# HgTe: transverse optical mode and elastic constants

**Question.** How well do common density functionals reproduce the stiffness of zinc-blende HgTe? The reference values are taken from "Semi-metals as potential thermoelectric materials: case of HgTe" (2018, arXiv:1801.04324). That work measured transport on its own sintered samples, but the four numbers below are experimental values it took from earlier work, so the state of those samples plays no part here.

| quantity, as the paper describes it | measured | unit | conditions | method | source |
| --- | --- | --- | --- | --- | --- |
| Raman mode: TO at Gamma | 116 | cm⁻¹ | – | Raman spectroscopy | earlier work, as cited there |
| elastic constant: C11 | 59.7 | GPa | – | – | earlier work, as cited there |
| elastic constant: C12 | 41.5 | GPa | – | – | earlier work, as cited there |
| elastic constant: C44 | 22.6 | GPa | – | – | earlier work, as cited there |

The paper gives neither errors nor temperatures for these values. The Raman line is the frequency at which the Hg and Te sublattices move against each other. C11 and C12 describe the response to stretching along a cube axis, C44 the response to shear.

The paper also lists experimental sound velocities along [100], 2680 and 1620 m/s, without a source or an error. With its fully dense value of 8.13 g/cm³ they imply C11 near 58.4 and C44 near 21.3 GPa, so the targets themselves are uncertain by about 2 % and 6 %.

## Plan

All four quantities follow from ground-state forces and stresses, for which semilocal functionals are the natural level. LDA usually binds too tightly and PBE too loosely. PBEsol was designed for the lattices of solids, and r2SCAN tests whether a meta-GGA, normally dearer, does better. Hybrids and GW serve mainly for the bands.

GW and HSE06 with spin-orbit coupling did not finish in time. Neither did the elastic constants in LDA and r2SCAN, which leaves two levels for elasticity.

## Runs

The program is VASP 6.6.1. The first run relaxes the PBE cell once more (`ISIF = 3`, `IBRION = 2`), then applies small strains and displacements (`IBRION = 6`). The block "TOTAL ELASTIC MODULI" includes the relaxation of the atoms. It is in kBar, so the XX–XX entry of 441.07 means 44.1 GPa.

The input:

```
=== INCAR.step1 ===
SYSTEM = HgTe
  PREC = Accurate
  ENCUT = 600
  EDIFF = 1E-8
  ISMEAR = 0
  SIGMA = 0.03
  LREAL = .FALSE.
  LASPH = .TRUE.
  NELM = 80
  ALGO = Fast
  ISIF = 3
  LWAVE = .FALSE.
  LCHARG = .FALSE.
  GGA = PE
  IBRION = 2
  NSW = 40
  EDIFFG = -0.002
=== INCAR.step2 ===
SYSTEM = HgTe
  PREC = Accurate
  ENCUT = 600
  EDIFF = 1E-8
  ISMEAR = 0
  SIGMA = 0.03
  LREAL = .FALSE.
  LASPH = .TRUE.
  NELM = 80
  ALGO = Fast
  ISIF = 3
  LWAVE = .FALSE.
  LCHARG = .FALSE.
  GGA = PE
  IBRION = 6
  NFREE = 2
  POTIM = 0.015
  NSW = 1
=== KPOINTS ===
regular mesh
0
G
  10 10 10
  0 0 0
=== POSCAR at the start ===
HgTe
1.0
    0.0000000000      3.3275992150      3.3275992150
    3.3275992150      0.0000000000      3.3275992150
    3.3275992150      3.3275992150     -0.0000000000
  Hg              Te
     1     1
Direct
     1.0000000000000000    0.0000000000000000    1.0000000000000000
     0.2500000000000000    0.2500000000000000    0.2500000000000000
=== PAW datasets ===
Hg Te (PBE set)
[the cell comes from an earlier relaxation]
```

Launched with:

```
cp INCAR.step1 INCAR
mpirun -np 1 vasp_std > vasp.out
cp CONTCAR POSCAR
cp INCAR.step2 INCAR
mpirun -np 1 vasp_std > vasp.out
```

Printed output ([...] marks what is left out):

```
--- OSZICAR ---
[last line of the first step]
   1 F= -.36514930E+01 E0= -.36514699E+01  d E =-.365149E+01
--- OUTCAR ---
The static configuration has the point symmetry T_d .
 Subroutine INISYM returns: Found 24 space group operations
 Found     47 irreducible k-points:
   k-points           NKPTS =     47   k-points in BZ     NKDIM =     47   number of bands    NBANDS=     13
[...]
 TOTAL ELASTIC MODULI (kBar)
 Direction    XX          YY          ZZ          XY          YZ          ZX
 XX         441.0703    294.4946    294.4946      0.0000     -0.0000     -0.0000
 YY         294.4946    441.0703    294.4946      0.0000      0.0000      0.0000
 ZZ         294.4946    294.4946    441.0703     -0.0000     -0.0000     -0.0000
 XY           0.0000      0.0000     -0.0000    190.3078      0.0000      0.0000
 YZ          -0.0000      0.0000     -0.0000      0.0000    190.3078      0.0000
 ZX          -0.0000      0.0000     -0.0000      0.0000      0.0000    190.3078
[...]
```

The run used 31 min of wall time (31 min of CPU time) on 1 MPI rank of Intel Xeon Platinum 8488C (Sapphire Rapids), shared host; peak memory 0.74 GiB.

The PBEsol run repeats this at its own, smaller cell.

The input, as changes against the previous one (- removed, + added):

```diff
-INCAR.step1: ALGO = Fast
+INCAR.step1: ALGO = Normal
-INCAR.step1: GGA = PE
+INCAR.step1: GGA = PS
-INCAR.step2: ALGO = Fast
+INCAR.step2: ALGO = Normal
-INCAR.step2: GGA = PE
+INCAR.step2: GGA = PS
-POSCAR: 0.00000 3.32760 3.32760
-POSCAR: 3.32760 0.00000 3.32760
-POSCAR: 3.32760 3.32760 -0.00000
+POSCAR: 0.00000 3.25801 3.25801
+POSCAR: 3.25801 0.00000 3.25801
+POSCAR: 3.25801 3.25801 0.00000
-POSCAR: 1.00000 0.00000 1.00000
+POSCAR: 0.00000 0.00000 0.00000
```

Launched with:

```
cp INCAR.step1 INCAR
mpirun -np 1 vasp_std > vasp.out
cp CONTCAR POSCAR
cp INCAR.step2 INCAR
mpirun -np 1 vasp_std > vasp.out
```

Printed output ([...] marks what is left out):

```
--- OSZICAR ---
[last line of the first step]
   1 F= -.43767115E+01 E0= -.43766884E+01  d E =-.437671E+01
--- OUTCAR ---
The static configuration has the point symmetry T_d .
 Subroutine INISYM returns: Found 24 space group operations
 Found     47 irreducible k-points:
   k-points           NKPTS =     47   k-points in BZ     NKDIM =     47   number of bands    NBANDS=     13
[...]
 TOTAL ELASTIC MODULI (kBar)
 Direction    XX          YY          ZZ          XY          YZ          ZX
 XX         526.5471    369.8753    369.8753     -0.0000      0.0000      0.0000
 YY         369.8753    526.5471    369.8753     -0.0000     -0.0000      0.0000
 ZZ         369.8753    369.8753    526.5471      0.0000     -0.0000      0.0000
 XY          -0.0000     -0.0000      0.0000    207.1225      0.0000     -0.0000
 YZ           0.0000     -0.0000     -0.0000      0.0000    207.1225      0.0000
 ZX           0.0000      0.0000      0.0000     -0.0000      0.0000    207.1225
[...]
```

It took 38 min of wall time (38 min of CPU time) on 1 MPI rank of Intel Xeon Platinum 8259CL at 2.50GHz (Skylake/Cascade Lake), shared host; peak memory 0.68 GiB.

For the phonons `ISIF = 2` suffices, since only atoms are displaced. In the r2SCAN output the three equal frequencies at the top are the optical mode. The three acoustic ones, marked imaginary, are zero to within 0.02 cm⁻¹.

The input, as changes against the previous one (- removed, + added):

```diff
-INCAR.step1: GGA = PS
+INCAR.step1: LMIXTAU = T
+INCAR.step1: METAGGA = R2SCAN
-INCAR.step2: GGA = PS
-INCAR.step2: ISIF = 3
+INCAR.step2: ISIF = 2
+INCAR.step2: LMIXTAU = T
+INCAR.step2: METAGGA = R2SCAN
-POSCAR: 0.00000 3.25801 3.25801
-POSCAR: 3.25801 0.00000 3.25801
-POSCAR: 3.25801 3.25801 0.00000
+POSCAR: 0.00000 3.28835 3.28835
+POSCAR: 3.28835 0.00000 3.28835
+POSCAR: 3.28835 3.28835 0.00000
```

Run as:

```
cp INCAR.step1 INCAR
mpirun -np 1 vasp_std > vasp.out
cp CONTCAR POSCAR
cp INCAR.step2 INCAR
mpirun -np 1 vasp_std > vasp.out
```

Printed output ([...] marks what is left out):

```
--- OSZICAR ---
[last line of the first step]
   2 F= -.75164378E+02 E0= -.75164355E+02  d E =-.833809E-07
--- OUTCAR ---
The static configuration has the point symmetry T_d .
 Subroutine INISYM returns: Found 24 space group operations
 Found     47 irreducible k-points:
   k-points           NKPTS =     47   k-points in BZ     NKDIM =     47   number of bands    NBANDS=     13
[...]
   1 f  =    3.019769 THz    18.973765 2PiTHz  100.728636 cm-1    12.488754 meV
   2 f  =    3.019769 THz    18.973765 2PiTHz  100.728636 cm-1    12.488754 meV
   3 f  =    3.019769 THz    18.973765 2PiTHz  100.728636 cm-1    12.488754 meV
   4 f/i=    0.000617 THz     0.003877 2PiTHz    0.020584 cm-1     0.002552 meV
   5 f/i=    0.000617 THz     0.003877 2PiTHz    0.020584 cm-1     0.002552 meV
   6 f/i=    0.000617 THz     0.003877 2PiTHz    0.020584 cm-1     0.002552 meV
```

Time: 37 min of wall time (37 min of CPU time) on 1 MPI rank of Intel Xeon Platinum 8488C (Sapphire Rapids), shared host; peak memory 0.52 GiB.

No long-range field is included, so the triplet is the transverse mode. The longitudinal partner would need a linear-response step, which r2SCAN lacks. Each run above fits on one process with less than 1 GiB of memory.

One warning touches every row: the cell is metallic on the mesh in LDA, PBE, PBEsol and r2SCAN, while mesh and smearing were chosen for a semiconductor. At the PBEsol cell the gap is zero in LDA, PBE, r2SCAN, TB-mBJ and HSE06, and also in PBE and TB-mBJ with spin-orbit coupling; only PBE0 opens one, of 0.32 eV on a 6 × 6 × 6 mesh, and a second PBE0 run did not converge, so that figure is doubtful. A zero gap carries no sign, but the levels at Γ fit the inverted band order that the paper cites from experiment: without spin-orbit coupling a single filled level lies below the touching bands, by 0.93 eV in LDA, 0.79 in PBE, 0.48 in r2SCAN, 0.16 in HSE06 and only 0.01 in TB-mBJ. Their symmetry labels were not determined.

The bands touch at Γ, one point among the thousand of the full mesh, so I expect a small error. A denser mesh would have to confirm that.

## Comparison

| quantity | level | computed | measured | computed − measured | CPU time in min (processor) |
| --- | --- | --- | --- | --- | --- |
| TO mode at Γ (T2) (cm⁻¹) | LDA | 116.7 | 116 | +0.7 (+0.6 %) | 2.9 (Xeon 6975P) |
|  | PBE | 96.8 |  | −19.2 (−16.6 %) | 5 (Xeon 6975P) |
|  | PBEsol | 109.5 |  | −6.5 (−5.6 %) | 7.3 (EPYC 7R13) |
|  | r2SCAN | 100.7 |  | −15.3 (−13.2 %) | 37 (Xeon 8488C) |
| Elastic constant C11 (GPa) | PBE | 44.1 | 59.7 | −15.6 (−26.1 %) | 31 (Xeon 8488C) |
|  | PBEsol | 52.7 |  | −7.0 (−11.8 %) | 38 (Xeon 8259CL) |
| Elastic constant C12 (GPa) | PBE | 29.4 | 41.5 | −12.1 (−29.0 %) | 31 (Xeon 8488C) |
|  | PBEsol | 37.0 |  | −4.5 (−10.9 %) | 38 (Xeon 8259CL) |
| Elastic constant C44 (GPa) | PBE | 19.0 | 22.6 | −3.6 (−15.8 %) | 31 (Xeon 8488C) |
|  | PBEsol | 20.7 |  | −1.9 (−8.4 %) | 38 (Xeon 8259CL) |

LDA meets the Raman line. The paper's own LDA calculation, with norm-conserving pseudopotentials, gives 118 cm⁻¹ at a slightly smaller cell, and its dispersion also follows neutron data. A harmonic frequency should lie roughly 1 to 3 % above a measured one, so LDA may really be a shade soft. The other three levels are too soft before any such allowance.

For elasticity PBEsol is about 10 % low and PBE much lower. From memory, these measured constants belong to low temperature, so little thermal allowance is due; room-temperature values are lower. Against the sound velocities the misses look smaller: along [100] PBEsol gives 2585 and 1621 m/s and PBE 2442 and 1604 m/s, against 2680 and 1620. The lower density of the expanded cells helps here, so the transverse agreement is partly a cancellation. The paper's LDA gives 57.3, 41.0 and 22.0 GPa, within about 4 % of experiment.

That success is less firm than it looks. The paper's transverse sound velocity is 1645 m/s from its elastic constants but 1504 m/s from its phonon slopes, and the difference doubles in the modulus. Another LDA calculation cited there has C44 at 30.0 GPa.

## Reading

The cells probably explain much of the pattern, though no run here isolates their effect. The measured lattice parameter used in the paper is 6.460 Å; the relaxed values are 6.448 (LDA), 6.516 (PBEsol), 6.577 (r2SCAN) and 6.655 Å (PBE). The optical mode falls in the same order. (The deposited start cell, 6.43 Å, is too rough to correct anything.)

The last three cells are too large in volume by about 3, 6 and 9 %. If the mode softens by 1 % per per cent of volume, this covers roughly half of each miss; at 2 %, most or all of it. Phonons computed with each functional at 6.460 Å would separate the effect of the cell from that of the functional. r2SCAN lies about 3 cm⁻¹ below the trend set by the other three, possibly because of the functional itself, or because its datasets were made with PBE (as were those of the PBEsol runs).

Spin-orbit coupling is absent from all these phonon and elastic runs. The paper omitted it from its phonons too, citing earlier work that found its effect on the vibrations weak, so it is an unlikely main cause.

Resistance to compression depends on volume more steeply. A bulk modulus typically drops by 4 to 5 % per per cent of volume, which could account for most or all of the shortfall of PBEsol (42.2 GPa) and PBE (34.3 GPa) against about 48 GPa from the measured constants.

The difference C11 − C12, which measures resistance to a change of shape at fixed volume, does not fit this account. It is 18.2 GPa in experiment, 15.7 in PBEsol, 14.7 in PBE and roughly 16 in the paper's LDA. Going from PBE to PBEsol shortens the cell by 2 % and gains only 1.0 GPa, so the last 0.9 % can hardly supply the missing 2.5.

Taking C11 from the sound velocity would lower the target to 16.9 GPa and halve the gap. The mesh may matter too, because this strain splits the bands that touch at Γ. The cause stays open.

A plausible physical picture is that the optical mode and the compressibility largely record how long the Hg–Te bond is, while this shape-changing shear depends more on how firmly the bond angles are held. A better bond length alone may then not put the shear right, but these runs do not prove it.

2 further measured values of the paper are not compared: no like quantity was computed, the conditions lie outside the computed range, the units could not be converted, or the value follows from others.
